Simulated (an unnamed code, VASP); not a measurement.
# FePb in two plane-wave programs

One calculation is typed for both programs; each brings its own data sets and cutoff. How far apart do they land? The cell is invented: As first built, before any earlier steps moved the atoms (in the runner's words): it takes the MgZr structure with all of its atoms replaced by other elements, volume scaled by an estimate. It may not be a known or stable phase. The cell is taken from a series of runs on this material, whose earlier steps may have relaxed, scaled, displaced or heated it; both programs get it as it stands.

Main program and level: unnamed code; plane waves, with VASP 6.6.1 beside it; single point at LDA.

### 1. Set-up

It takes space group Pm-3m (No. 221, cubic). The conventional cell has a = 3.293 Å, b = 3.293 Å, c = 3.293 Å, α = 90.00°, β = 90.00°, γ = 90.00°. Pb has 8 Fe at 2.85 Å nearest. Nearest to Fe lie 8 Pb at 2.85 Å. As first built, before any earlier steps moved the atoms (in the runner's words): sites of the MgZr structure (space group 221) filled with other elements, volume scaled by an estimate. Farther neighbours are not listed.

### 2. The unnamed code: single point, LDA

The unnamed code runs on its default PAW (the set named soft_2) files.

A single point gives forces, pressure and levels at one fixed geometry, so differences don't come from the geometry; what else differs is listed under the comparison.

File input.yaml:

```yaml
crystal:
  lattice:
    - [3.2933513156, 0.0, 0.0]
    - [0.0, 3.2933513156, 0.0]
    - [0.0, 0.0, 3.2933513156]
  atoms:
    - { symbol: Pb, position: [0.5, 0.5, 0.5], spin: -0.067 }
    - { symbol: Fe, position: [0.0, 0.0, 0.0], spin: 1.868 }
hamiltonian:
  xc: lda
  pseudopotentials: { kind: paw }
magnetization:
  spin_polarized: true
kpoints:
  mp_grid: { grid: [7, 7, 7] }
scf:
  occupations: { method: methfessel_paxton, width: 0.2 }
  n_extra_bands: 4
output:
  forces: true
  stress: true
  eigenvalues: true
  write_density: true
  write_potential: true
  elf: true
  volumetric_format: npy
```

Command:

```
> dft run input.yaml --threads 2 --pin off --max-ram 4608MiB --backend cpu --events-out ev --progress --plain --runs-dir out
```

Numbers of over 12 decimals in the logs are rounded to 6 here.

The program printed:

```text
Warning: the band count 19 (scf.n_extra_bands) hosts the net moment |M| = 1.8010 μB (N_el = 30) but caps the reachable moment at 2·n_bands − N_el = 8.0000 μB, below the 20 bands that the automatic rule leaves for it — a moment growing past the seed, or the majority channel's smearing tail, pins there with fewer empty majority states than that count leaves; raise or omit scf.n_extra_bands unless the cap is intended
scf.n_extra_bands = 4 over 15 filled bands (N_el = 30.0): the run solves 19 bands
Engine: dft, aarch64-unknown-linux-gnu
Pseudopotentials: kind: paw
Pseudopotential: Pb, paw, valence charge 14, recommended cutoff 420 eV (normal), Pb.paw
Pseudopotential: Fe, paw, valence charge 16, recommended cutoff 420 eV (normal), Fe.paw
Functional definition: SPW92
  exchange = slater_x
  correlation = pw_c
Crystal: 2 atoms, lattice volume = 35.720 Å³
Basis set: ecut = 420 eV, 739 PW (Γ)
Bands: 19, of which v1, the nominal top of the filled ones, is band 15 counted from 1 (14 counted from 0)
Symmetry: 48 space group operations
Space group: Pm-3m (ITA 221), of the structure as read, at distance tolerance 3.3e-5 Å
Magnetic group: BNS 221.92 (UNI 1594), of the structure as read, at distance tolerance 3.3e-5 Å
k-points: 20 of 343
Non-local potential: Pb, projectors of the file, l = 0: 2, l = 1: 2, l = 2: 2, l = 3: 2
Non-local potential: Fe, projectors of the file, l = 0: 3, l = 1: 2, l = 2: 3, l = 3: 1
PAW form: soft (Blöchl's): semilocal exchange-correlation on the pseudo side does not see the compensation charge
PAW frozen core: Pb, regenerated for the run's functional, and the local potential with it (the file was generated under x = pbe(κ = 0.804, μ = 0.219515), c = pbe(β = 0.066725))
PAW frozen core: Fe, regenerated for the run's functional, and the local potential with it (the file was generated under x = pbe(κ = 0.804, μ = 0.219515), c = pbe(β = 0.066725))
PAW one-centre angular grid: Pb, 590 points (default); XC on 64 Gauss nodes
PAW one-centre angular grid: Fe, 590 points (default); XC on 64 Gauss nodes
Initial density: superposition of atomic densities (chi_scale 0.1, normalization cell)
Starting moments: Σ|m| = 1.935 μB on 2 of 2 sites
Initial wavefunctions: pseudopotential atomic-orbital guess
Functional: x = slater, c = lda
iter 1 solved again at ethr=1.38e-3 eV; its pass at ethr=3.10e-3 eV (dr2=4.14e-1 eV) is discarded
SCF iter   1: F=—  HF=-16019.552190 eV  |F-HF|=—  |Δ(HF+E_count)|=         —  Δρ=6.01e-2 (↑6.01e-2 ↓5.35e-2)  dr2=4.16e-1  dr2_m=1.01e0  M=2.403 μB ∫|m|=2.636 μB  β_m=0.30  ethr=1.38e-3  ⟨swp⟩=1.0  Hψ=4185  notcnv=0
Mixer restart at iter 1: flushing history
preconditioner: auto → none  [metal: Δε(μ)=0.054 eV  Ē_g=12.211 eV  σ=0.200 eV  W_gap=0.15  n_scr=6 (ndim 8)  ℏωp=29.1 eV  f_vac=0.000  D(μ)=2.15/eV (n_scr^D=18)  sad-step TF]
SCF iter   2: F=—  HF=-16020.095096 eV  |F-HF|=—  |Δ(HF+E_count)|=   5.43e-1  Δρ=4.17e-2 (↑4.17e-2 ↓3.32e-2)  dr2=3.30e-1  dr2_m=4.28e-1  M=2.352 μB ∫|m|=2.597 μB  β_m=0.60  ethr=1.38e-3  ⟨swp⟩=2.0  Hψ=938  notcnv=0
SCF iter   3: F=—  HF=-16020.961157 eV  |F-HF|=—  |Δ(HF+E_count)|=   8.66e-1  Δρ=2.27e-2 (↑2.27e-2 ↓1.61e-2)  dr2=3.84e-1  dr2_m=4.01e-3  M=2.233 μB ∫|m|=2.523 μB  β_m=0.46  ethr=1.10e-3  ⟨swp⟩=3.1  Hψ=1859  notcnv=0
SCF iter   4: F=—  HF=-16020.855893 eV  |F-HF|=—  |Δ(HF+E_count)|=   1.05e-1  Δρ=4.04e-3 (↑3.16e-3 ↓4.04e-3)  dr2=2.22e-2  dr2_m=2.84e-4  M=2.234 μB ∫|m|=2.509 μB  β_m=0.48  ethr=1.10e-3  ⟨swp⟩=2.2  Hψ=1390  notcnv=0
SCF iter   5: F=—  HF=-16020.876686 eV  |F-HF|=—  |Δ(HF+E_count)|=   2.08e-2  Δρ=1.69e-3 (↑8.08e-4 ↓1.69e-3)  dr2=2.00e-3  dr2_m=2.25e-4  M=2.220 μB ∫|m|=2.498 μB  β_m=0.57  ethr=7.40e-5  ⟨swp⟩=2.0  Hψ=963  notcnv=0
SCF iter   6: F=—  HF=-16020.882725 eV  |F-HF|=—  |Δ(HF+E_count)|=   6.04e-3  Δρ=1.27e-3 (↑7.46e-4 ↓1.27e-3)  dr2=2.17e-4  dr2_m=3.05e-4  M=2.204 μB ∫|m|=2.484 μB  β_m=0.79  ethr=6.66e-6  ⟨swp⟩=2.0  Hψ=985  notcnv=0
SCF iter   7: F=—  HF=-16020.883922 eV  |F-HF|=—  |Δ(HF+E_count)|=   1.20e-3  Δρ=8.21e-4 (↑1.71e-4 ↓8.21e-4)  dr2=3.42e-4  dr2_m=3.92e-5  M=2.187 μB ∫|m|=2.467 μB  β_m=0.89  ethr=7.22e-7  ⟨swp⟩=2.0  Hψ=963  notcnv=0
SCF iter   8: F=—  HF=-16020.854950 eV  |F-HF|=—  |Δ(HF+E_count)|=         —  Δρ=2.47e-3 (↑1.82e-3 ↓2.47e-3)  dr2=1.41e-4  dr2_m=1.44e-3  M=2.221 μB ∫|m|=2.494 μB  β_m=0.89  ethr=7.22e-7  ⟨swp⟩=2.0  Hψ=940  notcnv=0
Mixer restart at iter 8: flushing history
iteration 8: the input's own smearing fills from here on; a Gaussian of 0.2 eV has filled iterations ahead of it
SCF iter   9: F=—  HF=-16020.855605 eV  |F-HF|=—  |Δ(HF+E_count)|=   6.54e-4  S|Δr|=    0.00e0  Δρ=2.27e-3 (↑2.27e-3 ↓4.55e-4)  dr2=2.14e-3  dr2_m=3.25e-4  M=2.231 μB ∫|m|=2.502 μB  β_m=0.95  ethr=4.71e-7  ⟨swp⟩=2.2  Hψ=1406  notcnv=0
SCF iter  10: F=—  HF=-16020.865137 eV  |F-HF|=—  |Δ(HF+E_count)|=   9.53e-3  S|Δr|=    0.00e0  Δρ=1.13e-2 (↑4.27e-3 ↓1.13e-2)  dr2=8.06e-2  dr2_m=4.50e-3  M=2.292 μB ∫|m|=2.567 μB  β_m=0.17  ethr=4.71e-7  ⟨swp⟩=3.9  Hψ=1837  notcnv=0  recentre
SCF iter  11: F=—  HF=-16020.855508 eV  |F-HF|=—  |Δ(HF+E_count)|=   9.63e-3  S|Δr|=    0.00e0  Δρ=1.22e-3 (↑1.22e-3 ↓1.00e-3)  dr2=1.14e-5  dr2_m=4.02e-4  M=2.251 μB ∫|m|=2.521 μB  β_m=0.12  ethr=4.71e-7  ⟨swp⟩=3.1  Hψ=1837  notcnv=0
SCF iter  12: F=—  HF=-16020.855610 eV  |F-HF|=—  |Δ(HF+E_count)|=   1.02e-4  S|Δr|=    0.00e0  Δρ=9.02e-4 (↑9.02e-4 ↓8.16e-4)  dr2=2.00e-5  dr2_m=2.20e-4  M=2.263 μB ∫|m|=2.532 μB  β_m=0.49  ethr=3.78e-8  ⟨swp⟩=2.0  Hψ=1380  notcnv=0
SCF iter  13: F=—  HF=-16020.855605 eV  |F-HF|=—  |Δ(HF+E_count)|=   4.96e-6  S|Δr|=    0.00e0  Δρ=1.01e-3 (↑7.17e-4 ↓1.01e-3)  dr2=5.44e-5  dr2_m=2.42e-4  M=2.297 μB ∫|m|=2.565 μB  β_m=0.55  ethr=3.78e-8  ⟨swp⟩=3.0  Hψ=1557  notcnv=0
SCF iter  14: F=-16020.855628 eV  HF=-16020.855684 eV  |F-HF|=5.55e-5  |Δ(HF+E_count)|=   7.89e-5  S|Δr|=    0.00e0  Δρ=5.43e-4 (↑1.78e-4 ↓5.43e-4)  dr2=6.75e-5  dr2_m=3.96e-5  M=2.286 μB ∫|m|=2.554 μB  β_m=0.49  ethr=3.78e-8  ⟨swp⟩=2.4  Hψ=1400  notcnv=0
SCF iter  15: F=-16020.855679 eV  HF=-16020.855687 eV  |F-HF|=8.38e-6  |Δ(HF+E_count)|=   3.39e-6  S|Δr|=    0.00e0  Δρ=2.12e-4 (↑7.33e-5 ↓2.12e-4)  dr2=1.04e-5  dr2_m=6.06e-6  M=2.283 μB ∫|m|=2.551 μB  β_m=0.74  ethr=3.78e-8  ⟨swp⟩=1.9  Hψ=909  notcnv=0
SCF iter  16: F=-16020.855688 eV  HF=-16020.855688 eV  |F-HF|=3.26e-7  |Δ(HF+E_count)|=   9.62e-7  S|Δr|=    0.00e0  Δρ=4.80e-5 (↑2.22e-5 ↓4.80e-5)  dr2=4.59e-7  dr2_m=3.82e-7  M=2.282 μB ∫|m|=2.550 μB  β_m=0.71  ethr=3.46e-8  ⟨swp⟩=1.6  Hψ=871  notcnv=0
SCF iter  17: F=-16020.855688 eV  HF=-16020.855688 eV  |F-HF|=2.37e-9  |Δ(HF+E_count)|=   9.60e-8  S|Δr|=    0.00e0  Δρ=5.04e-6 (↑3.09e-6 ↓5.04e-6)  dr2=5.63e-9  dr2_m=4.17e-9  M=2.281 μB ∫|m|=2.550 μB  ethr=3.33e-10  ⟨swp⟩=7.5  Hψ=5158  notcnv=0
SCF 1 converged in 17 iterations: F = -16020.855688 eV  dr2 = 5.63e-9
  greatest PAW one-centre occupation: 1.005 electrons in one spin orbital (limit 2), on the Fe atom at site 1 (counted from 0), in its partial waves of l = 1
this state was not tested for a lower state beside it, because cold or Methfessel-Paxton smearing, or corrected tetrahedra, fill the levels in a way that the test cannot read (fill_not_monotonic; see scf.lower_state_search)
SCF converged after 17 iterations
Magnetization: 2.2812 μB (16.1406 up, 13.8594 down)
Absolute magnetization: 2.5490 μB (∫|ρ↑−ρ↓|, with the PAW one-centre terms)
Spin contamination: 0.0973 ħ² per cell (⟨S²⟩ above its minimum at these occupations)
Per-site moments (μB) at R_I (Å): [(-0.044781, 1.176502), (2.395882, 1.176502)]
Free energy (F): -16020.855688 eV
Harris-Foulkes:  -16020.855688 eV  (|F-HF|=2.37e-9)
Internal energy: -16020.854705 eV  (E = F + TS)
E sigma→0 (E₀):  -16020.855442 eV
Entropy (-TS):   -0.000983 eV (-0.492 meV/atom)
Fermi energy:    15.461962 eV
--- Per-component energies (eV) ---
  E_band       = -230.067708
  E_kinetic    = 644.802539
  E_local      = -3292.268113  (includes V_loc(G=0)·N_el)
  E_nonlocal   = 583.632286
  E_hartree    = 1382.739949
  E_xc         = -335.206992
  E_vxc        = -283.920605  (∫ρ·V_xc dr)
  E_paw        = -11415.788999  (= ΣΔE_a)
  E_vpaw       = -647.788989  (= ΣTr[D̂ρ^β])
  E_aug_tail   = 0.000893  (compensation charges beyond the density's cutoff)
  E_ewald      = -3589.090090
  E_core_change = 0.323822  (= ΣΔE_core)
  E_smearing   = -0.000983  (= −TS)
  E_closure    = -0.000000  (closes the sum)
  Σ components = -16020.855688   (vs F -16020.855688, Δ=0.00e0)
--- Forces (eV/Å), atoms counted from 1 ---
  atom   1  Pb     0.00000000     0.00000000     0.00000000
  atom   2  Fe    -0.00000000     0.00000000     0.00000000
  max |Σ_I F_I| component: 2.04e-29 eV/Å
--- Stress (GPa, compression-positive) ---
       -2.424642       0.000000       0.000000
       -0.000000      -2.424642       0.000000
        0.000000       0.000000      -2.424642
  P = ⅓ Tr σ = -2.4246 GPa (-24.246 kbar)
--- Band table (eV; the first three rows and the last of 40) ---
  k-point 0 ↑: bands = [... 11 lower, 12.7907, 13.7499, 13.7499, 13.7499, 18.0250, 18.0250, 18.0250, 20.8089]
  k-point 1 ↑: bands = [... 11 lower, 12.7872, 13.5700, 13.5700, 13.7374, 15.9518, 18.5897, 18.5897, 21.9210]
  k-point 2 ↑: bands = [... 11 lower, 12.7792, 13.2454, 13.2454, 13.7091, 14.3572, 20.0333, 20.0333, 22.5737]
  k-point 19 ↓: bands = [... 11 lower, 12.3349, 13.2444, 16.1242, 16.1242, 16.7760, 18.0711, 18.0711, 19.6193]
```

It took 4.2 s on 2 threads of Arm Neoverse N1, shared host; peak memory 0.31 GiB.

The run ends at a pressure of -2.42 GPa.

### 3. VASP: single point, LDA

The same cell, functional (in two slightly different forms), mesh and smearing now go to VASP, with its own data sets and cutoff.

Lines of VASP's logs that name or quote its potential files are left out.

File INCAR:

```
SYSTEM = FePb
PREC = Accurate
ENCUT = 400
EDIFF = 1E-06
NELM = 100
ISMEAR = 1
SIGMA = 0.2
LREAL = .FALSE.
ALGO = Normal
GGA = CA
NBANDS = 20
ISPIN = 2
MAGMOM = -0.04 2.4
LASPH = .TRUE.
LMAXMIX = 4
LORBIT = 11
LWAVE = .FALSE.
LCHARG = .FALSE.
KPAR = 2
ISIF = 2
```

File POSCAR:

```
FePb
1.0
    3.2933513156      0.0000000000      0.0000000000
    0.0000000000      3.2933513156      0.0000000000
    0.0000000000      0.0000000000      3.2933513156
Pb Fe
1 1
Direct
    0.5000000000      0.5000000000      0.5000000000
    0.0000000000      0.0000000000      0.0000000000
```

File KPOINTS:

```
Automatic mesh
0
Gamma
7 7 7
0 0 0
```

Potentials, in the order of the species: Pb_d and Fe (LDA family, release 64).

Command:

```
> mpirun -np 2 vasp_std
```

The program printed:

```text
[banner, memory and clock lines left out]
running    2 mpi-ranks, on    1 nodes
 distrk:  each k-point on    1 cores,    2 groups
 distr:  one band on    1 cores,    1 groups

 POSCAR found type information on POSCAR PbFe
 POSCAR found :  2 types and       2 ions
 LDA part: xc-table for (Slater(with rela. corr.)+CA(PZ))
 , standard interpolation
 POSCAR, INCAR and KPOINTS ok, starting setup
 FFT: planning ... GRIDC
 FFT: planning ... GRID_SOFT
 FFT: planning ... GRID
 WAVECAR not read
 entering main loop
       N       E                     dE             d eps       ncg     rms          rms(c)
DAV:   1     0.171930816000E+03    0.17193E+03   -0.89559E+03  1664   0.117E+03
DAV:   2    -0.284985986480E+01   -0.17478E+03   -0.16773E+03  1616   0.297E+02
DAV:   3    -0.126949845547E+02   -0.98451E+01   -0.96532E+01  1856   0.892E+01
DAV:   4    -0.129155843307E+02   -0.22060E+00   -0.22049E+00  1892   0.139E+01
DAV:   5    -0.129242213462E+02   -0.86370E-02   -0.86364E-02  2036   0.259E+00    0.907E+00
DAV:   6    -0.148113252773E+02   -0.18871E+01   -0.25570E+01  1848   0.489E+01    0.181E+01
DAV:   7    -0.120856093018E+02    0.27257E+01   -0.10128E+01  1772   0.363E+01    0.191E+00
DAV:   8    -0.120919622835E+02   -0.63530E-02   -0.19742E-01  2024   0.325E+00    0.111E+00
DAV:   9    -0.120853803432E+02    0.65819E-02   -0.16721E-02  2376   0.129E+00    0.466E-01
DAV:  10    -0.120839246695E+02    0.14557E-02   -0.26368E-03  2520   0.491E-01    0.144E-01
DAV:  11    -0.120836643887E+02    0.26028E-03   -0.34667E-04  2284   0.232E-01    0.993E-02
DAV:  12    -0.120835967045E+02    0.67684E-04   -0.46896E-05  2620   0.697E-02    0.260E-02
DAV:  13    -0.120835903522E+02    0.63523E-05   -0.16399E-05  1932   0.292E-02    0.114E-02
DAV:  14    -0.120835910304E+02   -0.67816E-06   -0.22546E-06  1308   0.125E-02
   1 F= -.12083591E+02 E0= -.12081039E+02  d E =-.765565E-02  mag=     1.9735
```

[end of part 1 of 2]

[Lines on the potential files, build, host, timing and source positions are cut from VASP's logs without a mark.]

[Logs are printed without paths, hosts, clocks, repeated set-up lines and the standing remarks that a program may print on its own settings, such as how far it seeks lower states.]

[Hosts, paths, dates, database ids (printed as entryN), source tags and the programs' standing remarks are cut or masked in the printed files.]
